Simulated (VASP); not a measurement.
# YHg (Pm-3m) in VASP: further runs, part 2 of 2

VASP 6.6.1.

**6. Single point, r2SCAN**

This run uses another cell than the first one, of 26.96 Å³/atom.

Contents of POSCAR:

```
YHg
1.0
    3.7778361100      0.0000000000      0.0000000000
    0.0000000000      3.7778361100      0.0000000000
    0.0000000000      0.0000000000      3.7778361100
Y Hg
1 1
Direct
    0.5000000000      0.5000000000      0.5000000000
    0.0000000000      0.0000000000      0.0000000000
```

Contents of INCAR.step1:

```
  PREC = Accurate
  ENCUT = 520
  ISMEAR = -1
  SIGMA = 0.1
  LREAL = F
  LASPH = T
  NELM = 80
  NBANDS = 18
  GGA = PE
  ALGO = Normal
  EDIFF = 1E-4
  LWAVE = T
  LCHARG = F
```

Contents of INCAR.step2:

```
  PREC = Accurate
  ENCUT = 520
  EDIFF = 1E-6
  ISMEAR = -1
  SIGMA = 0.1
  LREAL = F
  LASPH = T
  NELM = 80
  ALGO = Normal
  ISIF = 2
  LWAVE = F
  LCHARG = F
  METAGGA = R2SCAN
  LMIXTAU = T
  NBANDS = 18
  ISTART = 1
```

Contents of KPOINTS:

```
regular mesh
0
Gamma
  9 9 9
```

Potentials or basis: VASP PAW PBE potentials, release 64 (Y_sv, Hg).

Command:

```sh
> cat potpaw_PBE.64/Y_sv/POTCAR potpaw_PBE.64/Hg/POTCAR > POTCAR
> cp INCAR.step1 INCAR
> mpirun -np 1 vasp_std > vasp.out
> cp INCAR.step2 INCAR
> mpirun -np 1 vasp_std > vasp.out
```

OUTCAR:

```text
PREC = Accurate
   ENCUT = 520
   EDIFF = 1E-6
   ISMEAR = -1
   LREAL = F
   LASPH = T
   NELM = 80
   ISIF = 2
   METAGGA = R2SCAN
   ISTART = 1

 ion  position               nearest neighbor table
   1  0.500  0.500  0.500-   2 3.27   2 3.27   2 3.27   2 3.27   2 3.27   2 3.27   2 3.27   2 3.27

   2  0.000  0.000  0.000-   1 3.27   1 3.27   1 3.27   1 3.27   1 3.27   1 3.27   1 3.27   1 3.27

  LATTYP: Found a simple cubic cell.
 ALAT       =     3.7778361100

  Lattice vectors:

 A1 = (   3.7778361100,   0.0000000000,   0.0000000000)
 A2 = (   0.0000000000,   3.7778361100,   0.0000000000)
 A3 = (   0.0000000000,   0.0000000000,   3.7778361100)

Analysis of symmetry for initial positions (statically):
=====================================================================
 Subroutine PRICEL returns:
 Original cell was already a primitive cell.

 Routine SETGRP: Setting up the symmetry group for a
 simple cubic supercell.

 Subroutine GETGRP returns: Found 48 space group operations
 (whereof 48 operations were pure point group operations)
 out of a pool of 48 trial point group operations.

The static configuration has the point symmetry O_h .
[... 157 lines left out ...]

  energy without entropy =      -70.79867825  energy(sigma->0) =      -70.82217260

 E-fermi :   3.5791     XC(G=0): -10.9915

 val. band max:        3.5573263511   @ k =   0.2222   0.2222   0.1111
 cond. band min:       3.6927220806   @ k =   0.3333   0.2222   0.1111
 fundamental gap:      0.1353957295
 Fermi energy:         3.5790836130

 k-point     1 :       0.0000    0.0000    0.0000
  band No.  band energies     occupation
      1     -41.4877      2.00000
      2     -20.6998      2.00000
      3     -20.6998      2.00000
      4     -20.6998      2.00000
      5      -4.5019      2.00000
      6      -4.3648      2.00000
[... 481 lines left out ...]
      5      -4.2827      2.00000
      6      -4.1398      2.00000
[... 10 lines left out ...]
     17       8.3958      0.00000
     18      10.5424      0.00000

 [... further k-points ...]

------------------------ aborting loop because EDIFF is reached ----------------------------------------

  FORCE on cell =-STRESS in cart. coord.  units (eV):
  Direction    XX          YY          ZZ          XY          YZ          ZX
  --------------------------------------------------------------------------------------
  -------------------------------------------------------------------------------------
  Total       -1.2556208     -1.2556208     -1.2556208      0.0000000     -0.0000000     -0.0000000
  in kB      -37.3112459    -37.3112459    -37.3112459      0.0000000     -0.0000000     -0.0000000
  external PRESSURE =     -37.3112459 kB  Pullay stress =       0.0000000 kB

 VOLUME and BASIS-vectors are now :
 -----------------------------------------------------------------------------
  energy-cutoff  :      520.00
  volume of cell :       53.92
      direct lattice vectors                 reciprocal lattice vectors
     3.777836110  0.000000000  0.000000000     0.264701795  0.000000000  0.000000000
     0.000000000  3.777836110  0.000000000     0.000000000  0.264701795  0.000000000
     0.000000000  0.000000000  3.777836110     0.000000000  0.000000000  0.264701795

 POSITION                                       TOTAL-FORCE (eV/Angst)
 -----------------------------------------------------------------------------------
      1.88892      1.88892      1.88892         0.000000      0.000000      0.000000
      0.00000      0.00000      0.00000         0.000000      0.000000      0.000000
 -----------------------------------------------------------------------------------
    total drift:                               -0.000000      0.000000      0.000000

  FREE ENERGIE OF THE ION-ELECTRON SYSTEM (eV)
  ---------------------------------------------------
  free  energy   TOTEN  =       -70.8456669577 eV

  energy  without entropy=      -70.7986782464  energy(sigma->0) =      -70.82217260
```

OUTCAR.step1:

```text
PREC = Accurate
   ENCUT = 520
   ISMEAR = -1
   LREAL = F
   LASPH = T
   NELM = 80
[... 723 lines left out ...]
 -----------------------------------------------------------------------------------
      1.88892      1.88892      1.88892         0.000000      0.000000      0.000000
      0.00000      0.00000      0.00000         0.000000      0.000000      0.000000
 -----------------------------------------------------------------------------------
    total drift:                               -0.000000      0.000000      0.000000

  FREE ENERGIE OF THE ION-ELECTRON SYSTEM (eV)
  ---------------------------------------------------
  free  energy   TOTEN  =        -7.6800392536 eV

  energy  without entropy=       -7.6172175088  energy(sigma->0) =       -7.64862838
```

OSZICAR.step1:

```text
N       E                     dE             d eps       ncg     rms          rms(c)
DAV:   1     0.130334178739E+03    0.13033E+03   -0.11682E+04  1292   0.120E+03
DAV:   2    -0.199152505224E+01   -0.13233E+03   -0.12831E+03  1380   0.299E+02
DAV:   3    -0.803027402856E+01   -0.60387E+01   -0.59879E+01  2052   0.517E+01
DAV:   4    -0.814144674591E+01   -0.11117E+00   -0.11100E+00  1522   0.521E+00
DAV:   5    -0.814305605058E+01   -0.16093E-02   -0.16080E-02  1616   0.487E-01    0.252E+01
DAV:   6    -0.775596645188E+01    0.38709E+00   -0.63235E-01  1380   0.669E+00    0.158E+01
DAV:   7    -0.768874088905E+01    0.67226E-01   -0.56749E-01  1440   0.467E+00    0.255E+00
DAV:   8    -0.768086346969E+01    0.78774E-02   -0.47537E-02  1404   0.148E+00    0.401E-01
DAV:   9    -0.768004989070E+01    0.81358E-03   -0.65296E-03  1578   0.551E-01    0.125E-01
DAV:  10    -0.768003925357E+01    0.10637E-04   -0.28000E-04  1374   0.104E-01
   1 F= -.76800393E+01 E0= -.76486284E+01  d E =-.628217E-01
```

Run time: 3.5 min. Hardware: 1 thread of Intel Xeon 8259CL, shared host; peak memory 0.2 GiB.

Results:

- Free energy: -70.8457 eV
- Pressure: -3.7 GPa
- Band gap on the k mesh: zero (an odd number of electrons rules out a gap without spin polarisation)

Levels at points of the mesh, in eV from the Fermi level:
```csv
k point,band 10,band 11,band 12,band 13,band 14,band 15
"(0.00, 0.00, 0.00)",-7.43,0.39,0.39,3.74,3.74,3.74
```

Caveat: the cell stands under tension; the PAW data sets were made with another functional, which shifts forces and pressure a little; spin-orbit coupling is left out, which moves the levels of the heavy elements.

**7. Summary**

| cell | gap on the mesh (eV) | pressure (GPa) |
| --- | --- | --- |
| a = 3.705 Å, 2 atoms | none | 0.0 |
| a = 3.730 Å, 2 atoms | none | -1.4 |
| a = 3.754 Å, 2 atoms | none | -2.6 |
| a = 3.778 Å, 2 atoms | none | -3.7 |

Alike in all rows: task single point; level r2SCAN; potentials or basis VASP PAW PBE potentials, release 64 (Y_sv, Hg); no spin polarisation; k mesh 9 × 9 × 9; cutoff (eV) 520; smearing fermi-dirac 0.1 eV.

Caveats: the PAW data sets were made with another functional, which shifts forces and pressure a little; spin-orbit coupling is left out, which moves the levels of the heavy elements; the cell stands under tension (at least some runs).

Absolute energies hang on the potentials; compare differences alone.
